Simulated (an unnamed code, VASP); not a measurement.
**Cross-check of Na2Si4O9 (sodium tetrasilicate glass) between VASP and the unnamed code**

Aim: how closely do two programs agree when they are given the same cell, functional and k mesh? The structure shown is the start of the unnamed-code relaxation below; VASP solves that cell, so the two are compared at the walk's first step.

Method: plane waves, with VASP 6.6.1 beside it; PBE, in the unnamed code.

## (1) The starting structure

The cell holds 75 atoms: 10 Na, 20 Si and 45 O. Cell: a = 10.179 Å, b = 10.179 Å, c = 10.179 Å, α = 90.0°, β = 90.0°, γ = 90.0°. As first built, before any earlier steps moved the atoms or strained the cell (in the runner's words): 75 atoms (10 Na, 20 Si, 45 O) placed at random at 2.38 g/cm^3, melted at 4000 K for 8 ps at fixed volume with the Morse and Coulomb pair potential with partial charges (Pedone, Malavasi, Menziani, Cormack and Segre, J. Phys. Chem. B 110, 11780 (2006)). Quenched from 4000 K to 300 K at 800 K/ps and fixed volume, held 5 ps.

## (2) the unnamed code: relaxation, PBE

The unnamed code runs on its default PAW (the set named soft_2) files.

The two programs are compared at the cell with which this relaxation starts, whose forces are those of its first step.

Contents of input.yaml:

```yaml
crystal:
  lattice:
    - [10.1788, 0.0, 0.0]
    - [0.0, 10.1788, 0.0]
    - [0.0, 0.0, 10.1788]
  atoms:
    - { symbol: Na, position: [0.53893, 0.11632, 0.15207] }
    - { symbol: Na, position: [0.56368, 0.80827, 0.97902] }
    - { symbol: Na, position: [0.86158, 0.80488, 0.87854] }
    - { symbol: Na, position: [0.96463, 0.72468, 0.15024] }
    - { symbol: Na, position: [0.43602, 0.12668, 0.75451] }
    - { symbol: Na, position: [0.06677, 0.97784, 0.78018] }
    - { symbol: Na, position: [0.45894, 0.00965, 0.41921] }
    - { symbol: Na, position: [0.01133, 0.88607, 0.40075] }
    - { symbol: Na, position: [0.4698, 0.38815, 0.52843] }
    - { symbol: Na, position: [0.67194, 0.78528, 0.27749] }
    - { symbol: Si, position: [0.39615, 0.42315, 0.81868] }
    - { symbol: Si, position: [0.16793, 0.12939, 0.08015] }
    - { symbol: Si, position: [0.2366, 0.60324, 0.30774] }
    - { symbol: Si, position: [0.32517, 0.8508, 0.13364] }
    - { symbol: Si, position: [0.68461, 0.38016, 0.81813] }
    - { symbol: Si, position: [0.87372, 0.06355, 0.15758] }
    - { symbol: Si, position: [0.1978, 0.16999, 0.5121] }
    - { symbol: Si, position: [0.63712, 0.77426, 0.63082] }
    - { symbol: Si, position: [0.80566, 0.00889, 0.60219] }
    - { symbol: Si, position: [0.804, 0.23313, 0.38254] }
    - { symbol: Si, position: [0.03492, 0.42484, 0.43389] }
    - { symbol: Si, position: [0.85165, 0.55314, 0.63911] }
    - { symbol: Si, position: [0.77534, 0.53904, 0.0599] }
    - { symbol: Si, position: [0.60469, 0.42221, 0.28072] }
    - { symbol: Si, position: [0.21065, 0.73909, 0.88409] }
    - { symbol: Si, position: [0.35626, 0.37837, 0.13408] }
    - { symbol: Si, position: [0.34696, 0.65885, 0.62051] }
    - { symbol: Si, position: [0.14613, 0.2537, 0.79279] }
    - { symbol: Si, position: [0.7282, 0.09943, 0.8887] }
    - { symbol: Si, position: [0.02289, 0.51681, 0.87871] }
    - { symbol: O, position: [0.93297, 0.32334, 0.38486] }
    - { symbol: O, position: [0.76662, 0.06716, 0.74104] }
    - { symbol: O, position: [0.93665, 0.59354, 0.7725] }
    - { symbol: O, position: [0.28681, 0.31937, 0.79024] }
    - { symbol: O, position: [0.08757, 0.81429, 0.92391] }
    - { symbol: O, position: [0.25921, 0.26147, 0.12312] }
    - { symbol: O, position: [0.53472, 0.35756, 0.7806] }
    - { symbol: O, position: [0.49114, 0.34274, 0.20019] }
    - { symbol: O, position: [0.87681, 0.93562, 0.24246] }
    - { symbol: O, position: [0.28657, 0.63367, 0.46929] }
    - { symbol: O, position: [0.55398, 0.54366, 0.3487] }
    - { symbol: O, position: [0.04488, 0.36734, 0.8252] }
    - { symbol: O, position: [0.16206, 0.33649, 0.47092] }
    - { symbol: O, position: [0.14702, 0.06462, 0.423] }
    - { symbol: O, position: [0.5724, 0.06683, 0.92443] }
    - { symbol: O, position: [0.80512, 0.1238, 0.49598] }
    - { symbol: O, position: [0.75414, 0.686, 0.08047] }
    - { symbol: O, position: [0.3282, 0.78314, 0.98799] }
    - { symbol: O, position: [0.45656, 0.8865, 0.20312] }
    - { symbol: O, position: [0.66897, 0.91579, 0.56482] }
    - { symbol: O, position: [0.93554, 0.5238, 0.01381] }
    - { symbol: O, position: [0.16206, 0.58626, 0.90697] }
    - { symbol: O, position: [0.02449, 0.1275, 0.13481] }
    - { symbol: O, position: [0.09036, 0.53914, 0.33465] }
    - { symbol: O, position: [0.25724, 0.74307, 0.7243] }
    - { symbol: O, position: [0.16093, 0.14663, 0.92096] }
    - { symbol: O, position: [0.65604, 0.77955, 0.78139] }
    - { symbol: O, position: [0.69707, 0.49292, 0.93303] }
    - { symbol: O, position: [0.36982, 0.52318, 0.7085] }
    - { symbol: O, position: [0.35115, 0.17296, 0.53106] }
    - { symbol: O, position: [0.38946, 0.44506, 0.98113] }
    - { symbol: O, position: [0.23769, 0.98513, 0.1075] }
    - { symbol: O, position: [0.67092, 0.32733, 0.39253] }
    - { symbol: O, position: [0.48445, 0.73524, 0.60551] }
    - { symbol: O, position: [0.81332, 0.04563, 0.0063] }
    - { symbol: O, position: [0.7518, 0.2573, 0.87858] }
    - { symbol: O, position: [0.78776, 0.17098, 0.23565] }
    - { symbol: O, position: [0.92266, 0.91697, 0.61328] }
    - { symbol: O, position: [0.72554, 0.4544, 0.17848] }
    - { symbol: O, position: [0.75692, 0.44125, 0.69714] }
    - { symbol: O, position: [0.24294, 0.74452, 0.23391] }
    - { symbol: O, position: [0.96063, 0.49418, 0.55275] }
    - { symbol: O, position: [0.29499, 0.49222, 0.22343] }
    - { symbol: O, position: [0.74483, 0.66173, 0.58658] }
    - { symbol: O, position: [0.1253, 0.16719, 0.65817] }
kpoints:
  mp_grid: { grid: [1, 1, 1] }
hamiltonian:
  xc: pbe
scf:
  occupations: { method: fixed }
output:
  forces: true
  stress: true
relax:
  f_tol: 0.04
  max_steps: 90
  cell: { stress_tol: 0.1, fix: [alpha, beta, gamma] }
```

The run is started by

```
$ dft run input.yaml --threads 8 --pin off --max-ram 15360MiB --backend cpu --events-out ev --progress --plain --runs-dir out
```

Numbers of over 12 decimals in the logs are rounded to 6 here.

Output:

```text
The last accepted step is kept in <dir> (removed where the run ends without a failure and the disk answers)
Engine: dft, aarch64-unknown-linux-gnu
Pseudopotentials: kind: paw
Pseudopotential: Na, paw, valence charge 9, recommended cutoff 420 eV (normal), Na.paw
Pseudopotential: Si, paw, valence charge 4, recommended cutoff 420 eV (normal), Si.paw
Pseudopotential: O, paw, valence charge 6, recommended cutoff 420 eV (normal), O.paw
Functional definition: PBE
  parameter kappa = 0.804
  parameter beta = 0.066725
  exchange = pbe_x(kappa = kappa, mu = beta*pi^2/3)
  correlation = pbe_c(beta = beta)
Crystal: 75 atoms, lattice volume = 1054.605 Å³
Basis set: ecut = 420 eV, 20479 PW (Γ), exchange–correlation on 144×144×144 points (8 copies of the dense FFT grid, shifted against one another)
Bands: 295, of which v1, the nominal top of the filled ones, is band 220 counted from 1 (219 counted from 0)
Symmetry: 1 space group operations
Space group: P1 (ITA 1), of the structure as read, at distance tolerance 1.0e-4 Å
k-points: 1
Non-local potential: Na, projectors of the file, l = 0: 3, l = 1: 2, l = 2: 1
Non-local potential: Si, projectors of the file, l = 0: 2, l = 1: 2, l = 2: 2
Non-local potential: O, projectors of the file, l = 0: 2, l = 1: 2, l = 2: 1
PAW form: soft (Blöchl's): semilocal exchange-correlation on the pseudo side does not see the compensation charge
PAW one-centre angular grid: Na, 110 points (default); XC on 64 Gauss nodes
PAW one-centre angular grid: Si, 110 points (default); XC on 64 Gauss nodes
PAW one-centre angular grid: O, 110 points (default); XC on 64 Gauss nodes
Initial density: superposition of atomic densities (neutral atoms: chi_scale 0, normalization atom), corrected by the library's trained network
Initial wavefunctions: pseudopotential atomic-orbital guess
Functional: x = pbe(κ = 0.804, μ = 0.219515), c = pbe(β = 0.066725)
SCF iter   1: F=—  HF=-53186.915716 eV  |F-HF|=—  |Δ(HF+E_count)|=         —  Δρ=1.93e-3  dr2=3.84e-2  ethr=1.77e-3  ⟨swp⟩=5.0  Hψ=1014  notcnv=0  defer=73
preconditioner: auto → Resta (q_TF=auto, 2.358 Å⁻¹)  ε∞=2.7  [insulator: Δε(μ)=2.864 eV  Ē_g=17.961 eV  n_scr=250 (ndim 8)  ℏωp=23.4 eV  f_vac=0.189  ε∞_Penn≈2.7]
SCF iter   2: F=—  HF=-53186.915020 eV  |F-HF|=—  |Δ(HF+E_count)|=   6.95e-4  Δρ=1.01e-3  dr2=9.15e-3  ethr=8.72e-6  ⟨swp⟩=2.0  Hψ=515  notcnv=0  defer=73
SCF iter   3: F=—  HF=-53186.918866 eV  |F-HF|=—  |Δ(HF+E_count)|=   3.85e-3  Δρ=4.44e-4  dr2=2.65e-3  ethr=2.08e-6  ⟨swp⟩=2.0  Hψ=368  notcnv=0  defer=64
automatic band count: iteration 3 solves 286 bands in place of 295: the levels show a gap, and the empty bands left out lie too high to hold charge; the band table lists the bands solved (type scf.n_extra_bands for more)
SCF iter   4: F=—  HF=-53186.919117 eV  |F-HF|=—  |Δ(HF+E_count)|=   2.51e-4  Δρ=1.32e-4  dr2=2.15e-4  ethr=6.01e-7  ⟨swp⟩=2.0  Hψ=371  notcnv=0  defer=64
SCF iter   5: F=—  HF=-53186.919171 eV  |F-HF|=—  |Δ(HF+E_count)|=   5.43e-5  Δρ=7.39e-5  dr2=5.17e-5  ethr=4.90e-8  ⟨swp⟩=2.0  Hψ=436  notcnv=0  defer=64
SCF iter   6: F=—  HF=-53186.920856 eV  |F-HF|=—  |Δ(HF+E_count)|=   1.68e-3  Δρ=2.27e-5  dr2=4.29e-6  ethr=1.18e-8  ⟨swp⟩=2.0  Hψ=497  notcnv=0  defer=62
SCF iter   7: F=—  HF=-53186.920858 eV  |F-HF|=—  |Δ(HF+E_count)|=   2.16e-6  Δρ=9.39e-6  dr2=9.17e-7  ethr=9.76e-10  ⟨swp⟩=2.0  Hψ=446  notcnv=0  defer=63
SCF iter   8: F=—  HF=-53186.920858 eV  |F-HF|=—  |Δ(HF+E_count)|=   5.29e-7  Δρ=3.94e-6  dr2=1.50e-7  ethr=2.08e-10  ⟨swp⟩=2.0  Hψ=374  notcnv=0  defer=63
SCF iter   9: F=-53186.920858 eV  HF=-53186.920858 eV  |F-HF|=6.24e-9  |Δ(HF+E_count)|=   7.52e-8  Δρ=1.66e-6  dr2=2.78e-8  ethr=2.27e-11  ⟨swp⟩=4.0  Hψ=868  notcnv=0
SCF 1 converged in 9 iterations: F = -53186.920858 eV  dr2 = 2.78e-8
  greatest PAW one-centre occupation: 0.999 electrons in one spin orbital (limit 2), on the Na atom at site 7 (counted from 0), in its partial waves of l = 0
relax step   1: F+E_penalty+E_count = -53186.92085832 eV  Δ(F+E_penalty+E_count) = +0.000e0 eV  max|allowed force component| = 4.695e0 eV/Å  Δτ_max = 0.0000 Å  P = +5.226 GPa  Ω = 1054.605 Å³  fix = [alpha, beta, gamma]  reactions: alpha -1.933, beta +0.145, gamma +1.296 GPa/rad  (9 SCF iters, dr2 threshold 1.00e-7 eV, accepted)
Crystal: 75 atoms, lattice volume = 1053.221 Å³
Basis set: ecut = 420 eV, 20545 PW (Γ), exchange–correlation on 144×144×144 points (8 copies of the dense FFT grid, shifted against one another)
Initial density: handed on by an earlier stage of this run
Initial wavefunctions: those handed on with the density
iter 1 solved again at ethr=2.48e-4 eV; its pass at ethr=3.10e-3 eV (dr2=1.09e0 eV) is discarded
SCF iter   1: F=—  HF=-53191.050721 eV  |F-HF|=—  |Δ(HF+E_count)|=         —  Δρ=1.27e-2  dr2=1.09e0  ethr=2.48e-4  ⟨swp⟩=1.0  Hψ=931  notcnv=0  defer=60
[...]
atom  39  O      0.00228888    -0.00114960    -0.00521614
  atom  40  O      0.00327147     0.00204432    -0.00343145
  atom  41  O      0.00365303     0.00520257     0.00220731
  atom  42  O     -0.00172727     0.00721320    -0.00476643
  atom  43  O     -0.00286579    -0.00157965    -0.01270904
  atom  44  O     -0.01022822    -0.01733769    -0.00983187
  atom  45  O     -0.00700874    -0.00079916    -0.00221262
  atom  46  O      0.00224129     0.00239960    -0.00377907
  atom  47  O      0.00585193    -0.00440965     0.00038961
  atom  48  O     -0.00106469    -0.00428804    -0.00793926
  atom  49  O     -0.00157500    -0.00883902    -0.00030111
  atom  50  O     -0.00237621     0.00285023    -0.00758676
  atom  51  O     -0.00676901    -0.00094357     0.00101027
  atom  52  O     -0.00420856     0.00179452    -0.00472719
  atom  53  O     -0.00829760     0.00045461     0.00963363
  atom  54  O     -0.00990152    -0.01426734     0.00345668
  atom  55  O      0.00610134    -0.00862003    -0.00838490
  atom  56  O      0.00500853     0.00652330     0.00148199
  atom  57  O     -0.00347566     0.00410573     0.00771119
  atom  58  O      0.00225449    -0.00186104    -0.00316189
  atom  59  O      0.00112203     0.00509404    -0.00379513
  atom  60  O      0.00759315     0.00100651     0.00354947
  atom  61  O     -0.00472967     0.00287193     0.00062541
  atom  62  O      0.00151646    -0.00804845     0.01347382
[...]
atom  68  O      0.00189487    -0.00390301    -0.00241230
  atom  69  O      0.00153809    -0.00181669     0.00146420
  atom  70  O      0.00203047     0.00380087    -0.00026269
  atom  71  O     -0.00250597    -0.00170923    -0.00522472
  atom  72  O     -0.00459703    -0.00204289     0.00288553
  atom  73  O     -0.00205762    -0.00096478    -0.00305207
  atom  74  O     -0.00372604    -0.00487315    -0.00348380
  atom  75  O      0.00728410     0.00389506    -0.00418577
  max |Σ_I F_I| component: 1.69e-5 eV/Å
--- Stress (GPa, compression-positive) ---
       -0.059753       0.126721      -0.100919
        0.126722      -0.017925       0.796420
       -0.100920       0.796420       0.013867
  P = ⅓ Tr σ = -0.0213 GPa (-0.213 kbar)
--- Relaxed structure (15 steps of the walk, 13 accepted, 2 SCFs on fresh bases) ---
  F+E_penalty+E_count = -53194.27031513 eV   max|allowed force component| = 1.834e-2 eV/Å   (the final SCF, on the basis selected at the relaxed cell)
  cell:  # Å, volume = 1032.4380 Å³
    - [10.303937, 0, 0]
    - [0, 10.110719, 0]
    - [0, 0, 9.910116]
  atoms:
    - { symbol: Na, position: [0.549202, 0.099332, 0.159855] }
    - { symbol: Na, position: [0.573523, 0.822117, 0.990148] }
    - { symbol: Na, position: [0.864493, 0.818414, 0.847526] }
    - { symbol: Na, position: [0.987762, 0.732267, 0.136134] }
    - { symbol: Na, position: [0.462061, 0.115898, 0.752963] }
    - { symbol: Na, position: [0.099399, 0.964130, 0.723018] }
    - { symbol: Na, position: [0.396864, -0.022256, 0.434152] }
    - { symbol: Na, position: [0.016583, 0.929134, 0.413248] }
    - { symbol: Na, position: [0.506676, 0.375026, 0.541065] }
    - { symbol: Na, position: [0.628673, 0.737789, 0.302928] }
    - { symbol: Si, position: [0.396186, 0.431120, 0.832632] }
    - { symbol: Si, position: [0.175354, 0.132916, 0.079028] }
    - { symbol: Si, position: [0.228204, 0.609568, 0.331108] }
    - { symbol: Si, position: [0.313807, 0.851210, 0.150365] }
    - { symbol: Si, position: [0.680406, 0.381947, 0.832247] }
    - { symbol: Si, position: [0.897404, 0.046059, 0.131405] }
    - { symbol: Si, position: [0.215846, 0.187905, 0.522282] }
    - { symbol: Si, position: [0.638719, 0.776156, 0.630799] }
    - { symbol: Si, position: [0.793426, 0.00254851, 0.593985] }
    - { symbol: Si, position: [0.806534, 0.216409, 0.353273] }
    - { symbol: Si, position: [0.028948, 0.415039, 0.417758] }
    - { symbol: Si, position: [0.833733, 0.540873, 0.637559] }
    - { symbol: Si, position: [0.766405, 0.557119, 0.059319] }
    - { symbol: Si, position: [0.612652, 0.415477, 0.279727] }
    - { symbol: Si, position: [0.198592, 0.743441, 0.888662] }
    - { symbol: Si, position: [0.359245, 0.390939, 0.138045] }
    - { symbol: Si, position: [0.354704, 0.674277, 0.628226] }
    - { symbol: Si, position: [0.144688, 0.257088, 0.805762] }
    - { symbol: Si, position: [0.720621, 0.100007, 0.890785] }
    - { symbol: Si, position: [0.0087605, 0.516756, 0.884953] }
    - { symbol: O, position: [0.930011, 0.316539, 0.339046] }
    - { symbol: O, position: [0.733922, 0.082565, 0.725356] }
    - { symbol: O, position: [0.920865, 0.591113, 0.768210] }
    - { symbol: O, position: [0.278858, 0.337241, 0.790800] }
    - { symbol: O, position: [0.076067, 0.833785, 0.911579] }
    - { symbol: O, position: [0.259430, 0.265602, 0.124255] }
    - { symbol: O, position: [0.527401, 0.343412, 0.800121] }
    - { symbol: O, position: [0.497038, 0.331139, 0.193125] }
    - { symbol: O, position: [0.924056, 0.916750, 0.214343] }
    - { symbol: O, position: [0.276439, 0.632707, 0.489093] }
    - { symbol: O, position: [0.557225, 0.531285, 0.367932] }
    - { symbol: O, position: [0.030642, 0.359913, 0.850757] }
    - { symbol: O, position: [0.158901, 0.333809, 0.460266] }
    - { symbol: O, position: [0.185580, 0.054154, 0.443372] }
    - { symbol: O, position: [0.579728, 0.058175, 0.941766] }
    - { symbol: O, position: [0.826811, 0.113172, 0.476462] }
    - { symbol: O, position: [0.741563, 0.705733, 0.100465] }
    - { symbol: O, position: [0.316551, 0.774271, 1.000467] }
    - { symbol: O, position: [0.454973, 0.876022, 0.212982] }
    - { symbol: O, position: [0.670879, 0.908575, 0.533944] }
    - { symbol: O, position: [0.925787, 0.533810, 0.024513] }
    - { symbol: O, position: [0.152727, 0.584814, 0.899052] }
    - { symbol: O, position: [0.026326, 0.144831, 0.125369] }
    - { symbol: O, position: [0.079974, 0.547838, 0.332466] }
[...]
- { symbol: O, position: [0.915907, 0.913514, 0.626175] }
    - { symbol: O, position: [0.730915, 0.447686, 0.174962] }
    - { symbol: O, position: [0.741761, 0.415512, 0.683727] }
    - { symbol: O, position: [0.220811, 0.754238, 0.252334] }
    - { symbol: O, position: [0.942197, 0.484668, 0.535438] }
    - { symbol: O, position: [0.310093, 0.505535, 0.240100] }
    - { symbol: O, position: [0.739633, 0.656025, 0.576119] }
    - { symbol: O, position: [0.119464, 0.182821, 0.664416] }
```

Elapsed: 67 s, on 8 threads of Arm Neoverse V2, shared host; peak memory 1.1 GiB.

(Part 1 of 2 ends here.)

[Lines on the potential files, build, host, timing and source positions are cut from VASP's logs without a mark.]

[Logs are printed without paths, hosts, clocks, repeated set-up lines and the standing remarks that a program may print on its own settings, such as how far it seeks lower states.]

[Hosts, paths, dates, database ids (printed as entryN), source tags and the programs' standing remarks are cut or masked in the printed files.]

[VASP runs that did not converge can be left out without a line of their own.]
